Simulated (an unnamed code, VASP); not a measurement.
**HfS2 in two plane-wave programs**

Aim: how closely do two programs agree when they are given the same cell, functional and k mesh? The cell comes out of the VASP series on this material, whose earlier steps may have relaxed, scaled or displaced it; both programs get it as it stands.

Method: plane waves, with VASP 6.6.1 beside it; single point at PBE, band structure at PBE and dielectric response at PBE, in the unnamed code.

## Step 1: The starting structure

Symmetry: P-3m1, No. 164, trigonal system. Conventional cell: a = 3.647 Å, b = 3.647 Å, c = 6.614 Å, α = 90.00°, β = 90.00°, γ = 120.00°. Nearest to Hf lie 6 S at 2.55 Å. Nearest to S lie 3 Hf at 2.55 Å. Farther neighbours and most contacts between anions are not listed.

As a file:

```xyz
3
Lattice="3.6470 0.0000 0.0000 -1.8235 3.1584 0.0000 0.0000 0.0000 6.6137" Properties=species:S:1:pos:R:3 pbc="T T T"
Hf    0.0000    0.0000    0.0000
S     1.8235    1.0528    5.1715
S     0.0000    2.1056    1.4422
```

## Step 2: VASP: single point, PBE

A single point gives forces, pressure and levels at one fixed geometry, so differences don't come from the geometry; what else differs is listed under the comparison.

Lines of VASP's logs that name or quote its potential files are left out.

The input, INCAR:

```
SYSTEM = HfS2
PREC = Accurate
ENCUT = 400
EDIFF = 1E-06
NELM = 100
ISMEAR = 0
SIGMA = 0.05
LREAL = .FALSE.
ALGO = Normal
GGA = PE
NBANDS = 17
LORBIT = 11
LWAVE = .FALSE.
LCHARG = .TRUE.
ISIF = 2
LELF = .TRUE.
LVHAR = .TRUE.
```

The input, POSCAR:

```
HfS2
1.0
    3.6470469358      0.0000000000      0.0000000000
   -1.8235234679      3.1584352952      0.0000000000
    0.0000000000      0.0000000000      6.6137491155
Hf S
1 2
Direct
    0.0000000000      0.0000000000      0.0000000000
    0.6666666700      0.3333333300      0.7819322639
    0.3333333300      0.6666666700      0.2180677361
```

The input, KPOINTS:

```
Automatic mesh
0
Gamma
6 6 3
0 0 0
```

Potentials, in the order of the species: Hf_pv and S (PBE family, release 64).

On the command line:

```console
$ mpirun -np 2 vasp_std
```

Numbers of over 12 decimals in the logs are rounded to 6 here.

Log:

```text
[banner, memory and clock lines left out]
running    2 mpi-ranks, on    1 nodes
 distrk:  each k-point on    2 cores,    1 groups
 distr:  one band on    1 cores,    2 groups

 POSCAR found type information on POSCAR HfS
 POSCAR found :  2 types and       3 ions
 LDA part: xc-table for (Slater+PW92), standard interpolation
|                                                                             |
|           W    W    AA    RRRRR   N    N  II  N    N   GGGG   !!!           |
|           W    W   A  A   R    R  NN   N  II  NN   N  G    G  !!!           |
|           W    W  A    A  R    R  N N  N  II  N N  N  G       !!!           |
|           W WW W  AAAAAA  RRRRR   N  N N  II  N  N N  G  GGG   !            |
|           WW  WW  A    A  R   R   N   NN  II  N   NN  G    G                |
|           W    W  A    A  R    R  N    N  II  N    N   GGGG   !!!           |
|                                                                             |
|     The number of bands has been changed from the values supplied in        |
|     The orbitals not found in the WAVECAR file will be initialized with     |
|     random numbers, which is usually adequate. For correlated               |
|     calculations, however, you should redo the groundstate calculation.     |
|     I found NBANDS = 17. Now, NBANDS = 18.                                  |
|                                                                             |

 POSCAR, INCAR and KPOINTS ok, starting setup
 FFT: planning ... GRIDC
 FFT: planning ... GRID_SOFT
 FFT: planning ... GRID
 WAVECAR not read
 entering main loop
       N       E                     dE             d eps       ncg     rms          rms(c)
DAV:   1     0.847745817180E+02    0.84775E+02   -0.94386E+03   612   0.866E+02
DAV:   2    -0.194031602958E+02   -0.10418E+03   -0.10123E+03   798   0.211E+02
DAV:   3    -0.247320445706E+02   -0.53289E+01   -0.53092E+01   826   0.429E+01
DAV:   4    -0.248000868938E+02   -0.68042E-01   -0.67986E-01   842   0.564E+00
DAV:   5    -0.248016536411E+02   -0.15667E-02   -0.15666E-02   810   0.793E-01    0.483E+01
DAV:   6    -0.230187806313E+02    0.17829E+01   -0.43287E+00   694   0.101E+01    0.361E+01
DAV:   7    -0.229873753775E+02    0.31405E-01   -0.17109E+00   714   0.732E+00    0.351E+00
DAV:   8    -0.229195514486E+02    0.67824E-01   -0.30579E-01   648   0.301E+00    0.181E+00
DAV:   9    -0.229167965770E+02    0.27549E-02   -0.28755E-02   784   0.100E+00    0.758E-01
DAV:  10    -0.229169494697E+02   -0.15289E-03   -0.34919E-03   712   0.295E-01    0.408E-01
DAV:  11    -0.229170382462E+02   -0.88777E-04   -0.11616E-04   762   0.766E-02    0.905E-02
DAV:  12    -0.229170519539E+02   -0.13708E-04   -0.30311E-05   694   0.302E-02    0.250E-02
DAV:  13    -0.229170562747E+02   -0.43209E-05   -0.96052E-06   706   0.169E-02    0.744E-03
DAV:  14    -0.229170566972E+02   -0.42242E-06   -0.12461E-06   686   0.702E-03
   1 F= -.22917057E+02 E0= -.22917057E+02  d E =-.182617E-11
```

Parts of OUTCAR (step 2):

```text
ion  position               nearest neighbor table
   1  0.000  0.000  0.000-   2 2.55   3 2.55   2 2.55   3 2.55   2 2.55   3 2.55
   2  0.667  0.333  0.782-   1 2.55   1 2.55   1 2.55
   3  0.333  0.667  0.218-   1 2.55   1 2.55   1 2.55

  LATTYP: Found a hexagonal cell.
 ALAT       =     3.6470469358
 C/A-ratio  =     1.8134532491

 Subroutine GETGRP returns: Found 12 space group operations
 (whereof 12 operations were pure point group operations)

The static configuration has the point symmetry D_3d.

 Found     17 irreducible k-points:

   k-points           NKPTS =     17   k-points in BZ     NKDIM =     17   number of bands    NBANDS=     18

   dimension x,y,z NGX =    24 NGY =   24 NGZ =   48
   dimension x,y,z NGXF=    48 NGYF=   48 NGZF=   96

   ENCUT  =  400.0 eV  29.40 Ry    5.42 a.u.   5.95  5.95 10.79*2*pi/ulx,y,z

   NELECT =      22.0000    total number of electrons

 k-points in reciprocal lattice and weights: Automatic mesh
   0.00000000  0.00000000  0.00000000       0.009
   0.16666667  0.00000000  0.00000000       0.056
   0.33333333  0.00000000  0.00000000       0.056
   0.50000000  0.00000000  0.00000000       0.028
   0.16666667  0.16666667  0.00000000       0.056
   0.33333333  0.16666667  0.00000000       0.111
   0.33333333  0.33333333  0.00000000       0.019
   0.00000000  0.00000000  0.33333333       0.019
   0.16666667  0.00000000  0.33333333       0.056
[...]
-0.16666667  0.50000000  0.33333333       0.111
   0.33333333  0.33333333  0.33333333       0.037

 average (electrostatic) potential at core
       1 -40.4797       2 -88.3120       3 -88.3120

 E-fermi :   2.2313

 k-point     1 :       0.0000    0.0000    0.0000
  band No.  band energies     occupation
    ...
      7      -0.5989      2.00000
      8      -0.5989      2.00000
      9       1.6338      2.00000
     10       2.0105      2.00000
     11       2.0105      2.00000
     12       4.0859      0.00000
     13       4.0859      0.00000
     14       4.7228      0.00000
     15       7.3367      0.00000
     16       7.6875      0.00000
    ...

 k-point     2 :       0.1667    0.0000    0.0000
  band No.  band energies     occupation
    ...
      7      -0.9912      2.00000
      8      -0.4521      2.00000
      9       0.5019      2.00000
     10       1.4358      2.00000
     11       1.8286      2.00000
     12       3.9803      0.00000
     13       4.8366      0.00000
     14       5.1934      0.00000
     15       7.0972      0.00000
     16       7.6224      0.00000
    ...

 k-point     3 :       0.3333    0.0000    0.0000
  band No.  band energies     occupation
    ...
      7      -1.0614      2.00000
      8      -0.6454      2.00000
      9      -0.3076      2.00000
     10       0.9540      2.00000
     11       1.1729      2.00000
     12       3.5369      0.00000
     13       5.7151      0.00000
     14       5.9522      0.00000
     15       7.8974      0.00000
     16       8.0004      0.00000
    ...

  Total        0.0091894      0.0091894      0.0149222     -0.0000000      0.0000000      0.0000000
  in kB        0.1932580      0.1932580      0.3138209     -0.0000000      0.0000000      0.0000000
  external PRESSURE =       0.2334456 kB  Pullay stress =       0.0000000 kB

  energy-cutoff  :      400.00
  volume of cell :       76.18
      direct lattice vectors                 reciprocal lattice vectors
     3.647046936  0.000000000  0.000000000     0.274194442  0.158306235  0.000000000
    -1.823523468  3.158435295  0.000000000     0.000000000  0.316612470  0.000000000
     0.000000000  0.000000000  6.613749116     0.000000000  0.000000000  0.151200171

 POSITION                                       TOTAL-FORCE (eV/Angst)
 -----------------------------------------------------------------------------------
      0.00000      0.00000      0.00000         0.000000      0.000000      0.000000
      1.82352      1.05281      5.17150        -0.000000      0.000000      0.005130
     -0.00000      2.10562      1.44225         0.000000     -0.000000     -0.005130
 -----------------------------------------------------------------------------------
    total drift:                                0.000000      0.000000     -0.000000

  FREE ENERGIE OF THE ION-ELECTRON SYSTEM (eV)
  ---------------------------------------------------
  free  energy   TOTEN  =       -22.9170566972 eV

  energy  without entropy=      -22.9170566972  energy(sigma->0) =      -22.91705670

 total charge
# of ion       s       p       d       tot
------------------------------------------
    1        0.309   6.516   1.415   8.240
    2        1.340   2.428   0.000   3.768
    3        1.340   2.428   0.000   3.768
--------------------------------------------------
tot          2.990  11.372   1.415  15.776

[... 3 further parts left out ...]
```

Harder data sets than Hf_pv exist (the GW ones), and pressures, volumes and forces can shift noticeably with them.

## Step 3: unnamed code: single point, PBE

The unnamed code runs on its default PAW (the set named soft_2) files.

The same cell, functional, mesh and smearing now go to the unnamed code, which takes its cutoff from its data sets.

The input, input.yaml:

```yaml
crystal:
  lattice:
    - [3.6470469358, 0.0, 0.0]
    - [-1.8235234679, 3.1584352952, 0.0]
    - [0.0, 0.0, 6.6137491155]
  atoms:
    - { symbol: Hf, position: [0.0, 0.0, 0.0] }
    - { symbol: S, position: [0.66666667, 0.33333333, 0.7819322639] }
    - { symbol: S, position: [0.33333333, 0.66666667, 0.2180677361] }
hamiltonian:
  xc: pbe
  pseudopotentials: { kind: paw }
kpoints:
  mp_grid: { grid: [6, 6, 3] }
scf:
  occupations: { method: gaussian, width: 0.05 }
  n_extra_bands: 4
output:
  forces: true
  stress: true
  eigenvalues: true
```

On the command line:

```console
$ dft run input.yaml --threads 2 --pin off --max-ram 4608MiB --backend cpu --events-out ev --progress --plain --runs-dir out
```

Log:

```text
scf.n_extra_bands = 4 over 19 filled bands (N_el = 38.0): the run solves 23 bands
Engine: dft, aarch64-unknown-linux-gnu
Pseudopotentials: kind: paw
Pseudopotential: Hf, paw, valence charge 26, recommended cutoff 420 eV (normal), Hf.paw
Pseudopotential: S, paw, valence charge 6, recommended cutoff 420 eV (normal), S.paw
Functional definition: PBE
  parameter kappa = 0.804
  parameter beta = 0.066725
  exchange = pbe_x(kappa = kappa, mu = beta*pi^2/3)
  correlation = pbe_c(beta = beta)
Crystal: 3 atoms, lattice volume = 76.184 Å³
Basis set: ecut = 420 eV, 1487 PW (Γ), exchange–correlation on 50×50×90 points (8 copies of the dense FFT grid, shifted against one another)
Bands: 23, of which v1, the nominal top of the filled ones, is band 19 counted from 1 (18 counted from 0)
Symmetry: 12 space group operations
Space group: P-3m1 (ITA 164), of the structure as read, at distance tolerance 4.2e-5 Å
k-points: 17 of 108
Non-local potential: Hf, projectors of the file, l = 0: 3, l = 1: 2, l = 2: 2, l = 3: 3
Non-local potential: S, projectors of the file, l = 0: 2, l = 1: 2, l = 2: 2
PAW form: soft (Blöchl's): semilocal exchange-correlation on the pseudo side does not see the compensation charge
PAW one-centre angular grid: Hf, 590 points (default); XC on 64 Gauss nodes
PAW one-centre angular grid: S, 110 points (default); XC on 64 Gauss nodes
Initial density: superposition of atomic densities (neutral atoms: chi_scale 0, normalization atom), corrected by the library's trained network
Initial wavefunctions: pseudopotential atomic-orbital guess
Functional: x = pbe(κ = 0.804, μ = 0.219515), c = pbe(β = 0.066725)
SCF iter   1: F=—  HF=-17530.201783 eV  |F-HF|=—  |Δ(HF+E_count)|=         —  Δρ=1.40e-3  dr2=2.19e-3  ethr=1.77e-3  ⟨swp⟩=5.9  Hψ=1676  notcnv=0
preconditioner: auto → Resta (q_TF=auto, 2.430 Å⁻¹)  ε∞=5.0  [insulator: Δε(μ)=1.268 eV  Ē_g=11.697 eV  σ=0.050 eV  W_gap=1.00  n_scr=22 (ndim 8)  ℏωp=23.3 eV  f_vac=0.193  D(μ)=0.00/eV (n_scr^D=0)  ε∞_Penn≈5.0]
SCF iter   2: F=—  HF=-17530.200882 eV  |F-HF|=—  |Δ(HF+E_count)|=   9.00e-4  Δρ=8.32e-4  dr2=4.32e-4  ethr=5.76e-6  ⟨swp⟩=2.2  Hψ=845  notcnv=0
SCF iter   3: F=—  HF=-17530.201143 eV  |F-HF|=—  |Δ(HF+E_count)|=   2.61e-4  Δρ=2.53e-4  dr2=1.22e-4  ethr=1.14e-6  ⟨swp⟩=3.0  Hψ=685  notcnv=0
SCF iter   4: F=—  HF=-17530.201176 eV  |F-HF|=—  |Δ(HF+E_count)|=   3.30e-5  Δρ=7.98e-5  dr2=9.79e-6  ethr=3.20e-7  ⟨swp⟩=2.0  Hψ=641  notcnv=0
SCF iter   5: F=—  HF=-17530.201214 eV  |F-HF|=—  |Δ(HF+E_count)|=   3.75e-5  Δρ=6.97e-5  dr2=5.79e-6  ethr=2.58e-8  ⟨swp⟩=2.0  Hψ=684  notcnv=0
SCF iter   6: F=—  HF=-17530.201221 eV  |F-HF|=—  |Δ(HF+E_count)|=   7.57e-6  Δρ=1.66e-5  dr2=4.11e-7  ethr=1.52e-8  ⟨swp⟩=2.6  Hψ=650  notcnv=0
SCF iter   7: F=-17530.201222 eV  HF=-17530.201222 eV  |F-HF|=9.98e-9  |Δ(HF+E_count)|=   2.13e-7  Δρ=7.20e-6  dr2=7.51e-8  ethr=2.63e-10  ⟨swp⟩=5.9  Hψ=1733  notcnv=0
SCF 1 converged in 7 iterations: F = -17530.201222 eV  dr2 = 7.51e-8
  greatest PAW one-centre occupation: 0.999 electrons in one spin orbital (limit 2), on the Hf atom at site 0 (counted from 0), in its partial waves of l = 0
SCF converged after 7 iterations
Free energy (F): -17530.201222 eV
Harris-Foulkes:  -17530.201222 eV  (|F-HF|=9.98e-9)
Internal energy: -17530.201222 eV  (E = F + TS)
E sigma→0 (E₀):  -17530.201222 eV
Fermi energy:    7.711820 eV
--- Per-component energies (eV) ---
  E_band       = -279.538242
  E_kinetic    = 633.477728
  E_local      = -9244.215402  (includes V_loc(G=0)·N_el)
  E_nonlocal   = -1186.967347
  E_hartree    = 4271.487778
  E_xc         = -493.743028
  E_vxc        = -440.282608  (∫ρ·V_xc dr)
  E_paw        = -8127.261089  (= ΣΔE_a)
  E_vpaw       = 1415.494343  (= ΣTr[D̂ρ^β])
  E_aug_tail   = 0.000002  (compensation charges beyond the density's cutoff)
  E_ewald      = -3382.979863
  E_smearing   = -0.000000  (= −TS)
  E_closure    = 0.000000  (closes the sum)
  Σ components = -17530.201222   (vs F -17530.201222, Δ=0.00e0)
--- Forces (eV/Å), atoms counted from 1 ---
  atom   1  Hf     0.00000000     0.00000000     0.00000000
  atom   2  S      0.00000000    -0.00000000    -0.06170535
  atom   3  S      0.00000000     0.00000000     0.06170535
  max |Σ_I F_I| component: 1.36e-31 eV/Å
--- Stress (GPa, compression-positive) ---
        0.569790       0.000000       0.000000
        0.000000       0.569790      -0.000000
        0.000000      -0.000000       0.483760
  P = ⅓ Tr σ = 0.5411 GPa (5.411 kbar)
--- Band table (eV; the first three rows and the last of 17) ---
  k-point 0: bands = [... 15 lower, 4.4406, 6.7072, 7.0803, 7.0803, 9.1389, 9.1389, 9.7842, 12.3798]
  k-point 1: bands = [... 15 lower, 4.4464, 6.0375, 7.0592, 7.0592, 9.1318, 9.1318, 9.9775, 12.8226]
  k-point 2: bands = [... 15 lower, 4.5900, 5.5646, 6.4981, 6.8959, 9.0371, 9.8946, 10.2535, 12.1450]
  k-point 16: bands = [... 15 lower, 3.6563, 5.2748, 5.2748, 5.2792, 9.8622, 10.6501, 10.6501, 13.0824]
```

Wall time 1.3 s (2 threads of Arm Neoverse V2, shared host); peak memory 0.33 GiB.

The column dr2 measures how far the density is from self-consistency, as an energy; F and HF (Harris–Foulkes) agree once it is small.

The run ends at a pressure of 0.54 GPa, with forces up to 0.062 eV/Å.

## Step 4: Comparison

Known differences besides the PAW data sets themselves: the data sets hold 38 valence electrons in the unnamed code (default PAW (the set named soft_2) files) and 22 in VASP; the cutoff is 420 eV in the unnamed code and 400 eV in VASP; VASP leaves aspherical gradient terms in its spheres out (LASPH is not set), the unnamed code keeps them. Total energies have different zeros and are not compared.

Compared:

```csv
quantity,unnamed code,VASP,difference
pressure (GPa),0.54,0.02,+0.52
gap on the k mesh (eV),1.265,1.279,-0.014
```

At this near-relaxed geometry the largest component of a force difference is 67 meV/Å.

## Step 5: Looking for the cause

The difference is large enough to ask for its cause, so further runs change the set-up of one program at a time, as the table lists.

```csv
run,r.m.s. force difference (meV/Å)
as above,32
The unnamed code's larger PAW set (cutoff 620 eV),35
norm-conserving potentials (cutoff 1143 eV),32
```

Wall times of the further runs, in the table's order: the unnamed code 1.9 s and the unnamed code 3.1 s, on 2 threads of Arm Neoverse V2, shared host.

## Step 6: VASP: band structure, PBE

Levels along a path test the potential and the projectors away from the mesh points.

The input, INCAR:

```
SYSTEM = HfS2
PREC = Accurate
ENCUT = 400
EDIFF = 1E-06
NELM = 100
ISMEAR = 0
SIGMA = 0.05
LREAL = .FALSE.
ALGO = Normal
GGA = PE
NBANDS = 24
LORBIT = 11
LWAVE = .FALSE.
LCHARG = .FALSE.
KPAR = 2
```

POSCAR is that of step 2.

KPOINTS is that of step 2.

The input, KPOINTS_OPT:

```
Line mode
16
Line-mode
Reciprocal
  0.00000000   0.00000000   0.00000000 GAMMA
  0.50000000   0.00000000   0.00000000 M

  0.50000000   0.00000000   0.00000000 M
  0.33333333   0.33333333   0.00000000 K

  0.33333333   0.33333333   0.00000000 K
  0.00000000   0.00000000   0.00000000 GAMMA

  0.00000000   0.00000000   0.00000000 GAMMA
  0.00000000   0.00000000   0.50000000 A

  0.00000000   0.00000000   0.50000000 A
  0.50000000   0.00000000   0.50000000 L

  0.50000000   0.00000000   0.50000000 L
  0.33333333   0.33333333   0.50000000 H

  0.33333333   0.33333333   0.50000000 H
  0.00000000   0.00000000   0.50000000 A

  0.50000000   0.00000000   0.50000000 L
  0.50000000   0.00000000   0.00000000 M

  0.33333333   0.33333333   0.00000000 K
  0.33333333   0.33333333   0.50000000 H
```

On the command line:

```console
$ mpirun -np 2 vasp_std
```

Log:

```text
[banner, memory and clock lines left out]
running    2 mpi-ranks, on    1 nodes
[...]
LDA part: xc-table for (Slater+PW92), standard interpolation
 POSCAR, INCAR and KPOINTS ok, starting setup
[...]
entering main loop
       N       E                     dE             d eps       ncg     rms          rms(c)
DAV:   1     0.786932535707E+02    0.78693E+02   -0.88660E+03   824   0.651E+02
DAV:   2    -0.197459164952E+02   -0.98439E+02   -0.94197E+02  1048   0.175E+02
DAV:   3    -0.247324145592E+02   -0.49865E+01   -0.49649E+01  1056   0.341E+01
DAV:   4    -0.248002415774E+02   -0.67827E-01   -0.67817E-01  1024   0.467E+00
[...]
DAV:  12    -0.229170513167E+02   -0.15800E-04   -0.31801E-05  1016   0.266E-02    0.179E-02
DAV:  13    -0.229170559523E+02   -0.46356E-05   -0.76837E-06  1064   0.121E-02    0.702E-03
DAV:  14    -0.229170566616E+02   -0.70937E-06   -0.84454E-07   944   0.455E-03
   1 F= -.22917057E+02 E0= -.22917057E+02  d E =-.810758E-20
 Start KPOINTS_OPT (optional k-point list driver)
k-point batch [1-17\144]
       N       E                     dE             ncg
DAV:   1    -0.186295828627E+04   -0.75748E+04      824
DAV:   2    -0.352076484832E+04   -0.16578E+04     1056
DAV:   3    -0.360340020430E+04   -0.82635E+02     1080
DAV:   4    -0.360455078873E+04   -0.11506E+01     1032
DAV:   5    -0.360457569835E+04   -0.24910E-01     1112
DAV:   6    -0.360457643184E+04   -0.73348E-03     1040
DAV:   7    -0.360457645755E+04   -0.25710E-04     1120
DAV:   8    -0.360457645851E+04   -0.96015E-06      760
[...]
k-point batch [137-144\144]
       N       E                     dE             ncg
DAV:   1     0.536212183560E+04   -0.69447E+04      400
DAV:   2     0.462331168775E+04   -0.73881E+03      480
DAV:   3     0.458942514914E+04   -0.33887E+02      520
DAV:   4     0.458897052205E+04   -0.45463E+00      464
DAV:   5     0.458896076535E+04   -0.97567E-02      560
DAV:   6     0.458896052619E+04   -0.23916E-03      464
DAV:   7     0.458896051808E+04   -0.81067E-05      568
DAV:   8     0.458896051783E+04   -0.25130E-06      336
```

OUTCAR, selected parts (step 6):

```text
  Total        0.0089794      0.0089794      0.0163359      0.0000000      0.0000000      0.0000000
  in kB        0.1888406      0.1888406      0.3435521      0.0000000      0.0000000      0.0000000
  external PRESSURE =       0.2404111 kB  Pullay stress =       0.0000000 kB

 POSITION                                       TOTAL-FORCE (eV/Angst)
 -----------------------------------------------------------------------------------
      0.00000      0.00000      0.00000        -0.000000      0.000000     -0.000000
      1.82352      1.05281      5.17150         0.000000     -0.000000      0.005233
     -0.00000      2.10562      1.44225        -0.000000      0.000000     -0.005233
 -----------------------------------------------------------------------------------
    total drift:                                0.000000      0.000000     -0.000000

  FREE ENERGIE OF THE ION-ELECTRON SYSTEM (eV)
  ---------------------------------------------------
  free  energy   TOTEN  =       -22.9170566616 eV

  energy  without entropy=      -22.9170566616  energy(sigma->0) =      -22.91705666

[... 1 part as in an earlier step ...]

[... 2 further parts left out ...]
[key lines of the parts left out:]
E-fermi :   2.3214
```

Spin-orbit coupling is off here; with elements this heavy it splits and shifts levels by tenths of an eV or more.

(Part 1 of 2 ends here.)

[Lines on the potential files, build, host, timing and source positions are cut from VASP's logs without a mark.]

[Logs are printed without paths, hosts, clocks, repeated set-up lines and the standing remarks that a program may print on its own settings, such as how far it seeks lower states.]

[Hosts, paths, dates, database ids (printed as entryN), source tags and the programs' standing remarks are cut or masked in the printed files.]
